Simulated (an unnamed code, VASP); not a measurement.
**AlHO2: VASP beside the unnamed code**

One calculation is typed for both programs; each brings its own data sets. How far apart do they land? The cell is taken from a series of runs on this material, whose earlier steps may have relaxed, scaled, displaced or heated it; both programs get it as it stands.

Method: plane waves, with VASP 6.6.1 beside it; LDA, in the unnamed code.

## (1) Set-up

Symmetry: Pnnm, No. 58, orthorhombic system. Conventional cell: a = 4.186 Å, b = 4.734 Å, c = 2.863 Å, α = 90.00°, β = 90.00°, γ = 90.00°. Al has 6 O at 1.93 to 1.96 Å nearest. Nearest to H lie 2 O at 1.21 Å. Nearest to O lie 1 H at 1.21 Å and 3 Al at 1.93 to 1.96 Å. Farther neighbours and most contacts between anions are not listed.

## (2) the unnamed code: dielectric response, LDA

The unnamed code runs on its default PAW (the set named soft_2) files.

The response to a field tests empty states and converges slowly with the mesh.

Contents of input.yaml:

```yaml
crystal:
  lattice:
    - [4.186247, 0.0, 0.0]
    - [0.0, 4.734166, 0.0]
    - [0.0, 0.0, 2.862746]
  atoms:
    - { symbol: Al, position: [0.5, 0.5, 0.5] }
    - { symbol: Al, position: [0.0, 0.0, 0.0] }
    - { symbol: H, position: [0.5, 0.0, 0.5] }
    - { symbol: H, position: [0.0, 0.5, 0.0] }
    - { symbol: O, position: [0.739083, 0.145168, 0.5] }
    - { symbol: O, position: [0.260917, 0.854832, 0.5] }
    - { symbol: O, position: [0.760917, 0.645168, 0.0] }
    - { symbol: O, position: [0.239083, 0.354832, 0.0] }
kpoints:
  mp_grid: { grid: [6, 6, 8] }
hamiltonian:
  xc: lda
scf:
  occupations: { method: fixed }
dielectric: {}
```

Command:

```
$ dft run input.yaml --threads 4 --pin off --max-ram 5529MiB --backend cpu --events-out ev --progress --plain --runs-dir out
```

Numbers of over 12 decimals in the logs are rounded to 6 here.

Output:

```text
Engine: dft, aarch64-unknown-linux-gnu
Pseudopotentials: kind: paw
Pseudopotential: Al, paw, valence charge 3, recommended cutoff 420 eV (normal), Al.paw
Pseudopotential: H, paw, valence charge 1, recommended cutoff 420 eV (normal), H.paw
Pseudopotential: O, paw, valence charge 6, recommended cutoff 420 eV (normal), O.paw
Functional definition: SPW92
  exchange = slater_x
  correlation = pw_c
Crystal: 8 atoms, lattice volume = 56.735 Å³
Basis set: ecut = 420 eV, 1115 PW (Γ), exchange–correlation on 60×64×40 points (8 copies of the dense FFT grid, shifted against one another)
Bands: 24, of which v1, the nominal top of the filled ones, is band 16 counted from 1 (15 counted from 0)
Symmetry: 8 space group operations
k-points: 148 of 288 (irreducible under 1 space group operation, time reversal used)
Non-local potential: Al, projectors of the file, l = 0: 2, l = 1: 2, l = 2: 1
Non-local potential: H, projectors of the file, l = 0: 2, l = 1: 1
Non-local potential: O, projectors of the file, l = 0: 2, l = 1: 2, l = 2: 1
PAW form: soft (Blöchl's): semilocal exchange-correlation on the pseudo side does not see the compensation charge
PAW frozen core: Al, regenerated for the run's functional, and the local potential with it (the file was generated under x = pbe(κ = 0.804, μ = 0.219515), c = pbe(β = 0.066725))
PAW frozen core: O, regenerated for the run's functional, and the local potential with it (the file was generated under x = pbe(κ = 0.804, μ = 0.219515), c = pbe(β = 0.066725))
PAW one-centre angular grid: Al, 110 points (default); XC on 64 Gauss nodes
PAW one-centre angular grid: H, 110 points (default); XC on 64 Gauss nodes
PAW one-centre angular grid: O, 110 points (default); XC on 64 Gauss nodes
Initial density: superposition of atomic densities (neutral atoms: chi_scale 0, normalization atom), corrected by the library's trained network
Initial wavefunctions: pseudopotential atomic-orbital guess
Functional: x = slater, c = lda
SCF iter   1: F=—  HF=-3287.370062 eV  |F-HF|=—  |Δ(HF+E_count)|=         —  Δρ=1.54e-2  dr2=1.22e-1  ethr=1.77e-3  ⟨swp⟩=4.9  Hψ=15066  notcnv=0  defer=855
preconditioner: auto → none  [insulator: Δε(μ)=5.677 eV  Ē_g=17.893 eV  n_scr=10 (ndim 8)  ℏωp=27.9 eV  f_vac=0.000  ε∞_Penn≈3.4]
SCF iter   2: F=—  HF=-3287.335567 eV  |F-HF|=—  |Δ(HF+E_count)|=   3.45e-2  Δρ=7.18e-3  dr2=1.32e-2  ethr=3.83e-4  ⟨swp⟩=2.6  Hψ=6965  notcnv=0  defer=880
SCF iter   3: F=—  HF=-3287.330910 eV  |F-HF|=—  |Δ(HF+E_count)|=   4.66e-3  Δρ=1.86e-3  dr2=8.44e-4  ethr=4.11e-5  ⟨swp⟩=2.0  Hψ=5168  notcnv=0  defer=886
SCF iter   4: F=—  HF=-3287.330594 eV  |F-HF|=—  |Δ(HF+E_count)|=   3.16e-4  Δρ=2.96e-4  dr2=1.71e-5  ethr=2.64e-6  ⟨swp⟩=2.7  Hψ=5473  notcnv=0  defer=878
SCF iter   5: F=—  HF=-3287.330589 eV  |F-HF|=—  |Δ(HF+E_count)|=   4.83e-6  Δρ=2.62e-5  dr2=1.10e-7  ethr=5.35e-8  ⟨swp⟩=2.0  Hψ=5221  notcnv=0  defer=525
SCF iter   6: F=—  HF=-3287.330590 eV  |F-HF|=—  |Δ(HF+E_count)|=   2.44e-7  Δρ=3.05e-6  dr2=1.26e-9  ethr=3.43e-10  ⟨swp⟩=2.2  Hψ=4590  notcnv=0  defer=507
SCF iter   7: F=-3287.330590 eV  HF=-3287.330590 eV  |F-HF|=8.64e-12  |Δ(HF+E_count)|=  4.11e-10  Δρ=2.28e-7  dr2=1.56e-11  ethr=1.00e-12  ⟨swp⟩=8.2  Hψ=15088  notcnv=0
SCF 1 converged in 7 iterations: F = -3287.330590 eV  dr2 = 1.56e-11
  greatest PAW one-centre occupation: 0.853 electrons in one spin orbital (limit 2), on the O atom at site 7 (counted from 0), in its partial waves of l = 0
DFPT response loops at Γ: preconditioner auto → none (the input reference at scf.mixing.eps_inf says where Resta's filter doesn't serve); β = 0.50; Broyden in place of MSR1
── the response to a field inside a basis, on 6×6×8 k-points: an SCF that follows is theirs, and a resumed run solves both again ──
Bands: 17, of which v1, the nominal top of the filled ones, is band 16 counted from 1 (15 counted from 0)
k-points: 36 of 288
Initial density: handed on by an earlier stage of this run
Initial wavefunctions: pseudopotential atomic-orbital guess (no wavefunctions were taken with the density)
Eigensolver: Dense (36 Hₖ)
SCF iter   1: F=—  HF=-3287.337979 eV  |F-HF|=—  |Δ(HF+E_count)|=         —  Δρ=9.20e-4  dr2=7.69e-5  ethr=1.00e-1
preconditioner: auto → none  [insulator: Δε(μ)=6.349 eV  Ē_g=15.382 eV  n_scr=10 (ndim 8)  ℏωp=27.9 eV  f_vac=0.000  ε∞_Penn≈4.3]
SCF iter   2: F=—  HF=-3287.337954 eV  |F-HF|=—  |Δ(HF+E_count)|=   2.53e-5  Δρ=3.99e-4  dr2=2.15e-5  ethr=2.40e-7
SCF iter   3: F=—  HF=-3287.337951 eV  |F-HF|=—  |Δ(HF+E_count)|=   3.26e-6  Δρ=1.67e-4  dr2=3.71e-6  ethr=6.71e-8
SCF iter   4: F=-3287.337949 eV  HF=-3287.337949 eV  |F-HF|=2.83e-9  |Δ(HF+E_count)|=   1.19e-6  Δρ=1.12e-5  dr2=1.96e-8  ethr=1.16e-8
SCF 1 converged in 4 iterations: F = -3287.337949 eV  dr2 = 1.96e-8
  greatest PAW one-centre occupation: 0.854 electrons in one spin orbital (limit 2), on the O atom at site 7 (counted from 0), in its partial waves of l = 0
DFPT response loops at Γ: mixed as the last ones told, above
SCF converged after 7 iterations
Free energy (F): -3287.330590 eV
Harris-Foulkes:  -3287.330590 eV  (|F-HF|=8.64e-12)
Internal energy: -3287.330590 eV  (E = F + TS)
E sigma→0 (E₀):  -3287.330590 eV
Fermi energy:    6.405820 eV
--- Per-component energies (eV) ---
  E_band       = -8.260937
  E_kinetic    = 786.609111
  E_local      = -1358.435801  (includes V_loc(G=0)·N_el)
  E_nonlocal   = 221.329398
  E_hartree    = 481.052541
  E_xc         = -391.402972
  E_vxc        = -461.386071  (∫ρ·V_xc dr)
  E_paw        = -1477.850132  (= ΣΔE_a)
  E_vpaw       = -158.491316  (= ΣTr[D̂ρ^β])
  E_aug_tail   = 0.008588  (compensation charges beyond the density's cutoff)
  E_ewald      = -1549.140442
  E_core_change = 0.499119  (= ΣΔE_core)
  E_smearing   = -0.000000  (= −TS)
  E_closure    = -0.000000  (closes the sum)
  Σ components = -3287.330590   (vs F -3287.330590, Δ=0.00e0)
--- Band table (eV; the first three rows and the last of 148) ---
  k-point 0: bands = [... 12 lower, 5.4512, 5.7852, 6.3521, 6.4058, 12.2464, 15.0970, 15.3547, 16.8876, ... 4 higher]
  k-point 1: bands = [... 12 lower, 5.0487, 5.2783, 6.2438, 6.3241, 12.9180, 15.8796, 15.9168, 17.4287, ... 4 higher]
  k-point 2: bands = [... 12 lower, 4.2455, 4.6417, 5.8791, 6.0756, 14.3102, 17.2050, 17.3292, 17.3721, ... 4 higher]
  k-point 147: bands = [... 12 lower, 4.5106, 4.5106, 5.4774, 5.4774, 15.7018, 15.7018, 16.5063, 16.5063, ... 4 higher]
--- Dielectric response (ions clamped): 3 representative field directions + reference, inside a basis on a mesh of 288 k-points (Σ response iterations 15) ---
  ε∞ (high-frequency dielectric tensor):
        3.433280     0.000000     0.000000
        0.000000     3.270124     0.000000
        0.000000     0.000000     3.129274
  Born effective charges Z* (e; rows j = field, columns β = displacement):
    site 0:
         2.94285    0.11283    0.00000
        -0.16820    3.01016    0.00000
         0.00000    0.00000    3.04408
    site 1:
         2.94285   -0.11283    0.00000
         0.16820    3.01016    0.00000
         0.00000    0.00000    3.04408
    site 2:
         1.72509    0.90217    0.00000
         0.86656    0.95352    0.00000
         0.00000    0.00000    0.31068
    site 3:
         1.72509   -0.90217    0.00000
        -0.86656    0.95352    0.00000
         0.00000    0.00000    0.31068
    site 4:
        -2.33397   -0.07910    0.00000
        -0.13013   -1.98184    0.00000
         0.00000    0.00000   -1.67738
    site 5:
        -2.33397   -0.07910    0.00000
        -0.13013   -1.98184    0.00000
         0.00000    0.00000   -1.67738
    site 6:
        -2.33397    0.07910    0.00000
         0.13013   -1.98184    0.00000
         0.00000    0.00000   -1.67738
    site 7:
        -2.33397    0.07910    0.00000
         0.13013   -1.98184    0.00000
         0.00000    0.00000   -1.67738
  Z* charge neutrality: 3.880e-3 e pre-enforcement
  solved inside a basis spanned on kpoints, on 6×6×8 k-points, its susceptibility summed on 8×8×12: ε∞ is read to err by 8.9e-3, Z* by 1.1e-2 e (field_mesh: kpoints solves on kpoints); Z* is corrected for what the basis lacks
```

Elapsed: 66 s, on 4 threads of Arm Neoverse N1, shared host; peak memory 0.96 GiB.

(Continued in part 2 of 2.)

[Lines on the potential files, build, host, timing and source positions are cut from VASP's logs without a mark.]

[Logs are printed without paths, hosts, clocks, repeated set-up lines and the standing remarks that a program may print on its own settings, such as how far it seeks lower states.]

[Hosts, paths, dates, database ids (printed as entryN), source tags and the programs' standing remarks are cut or masked in the printed files.]

[VASP runs that did not converge can be left out without a line of their own.]
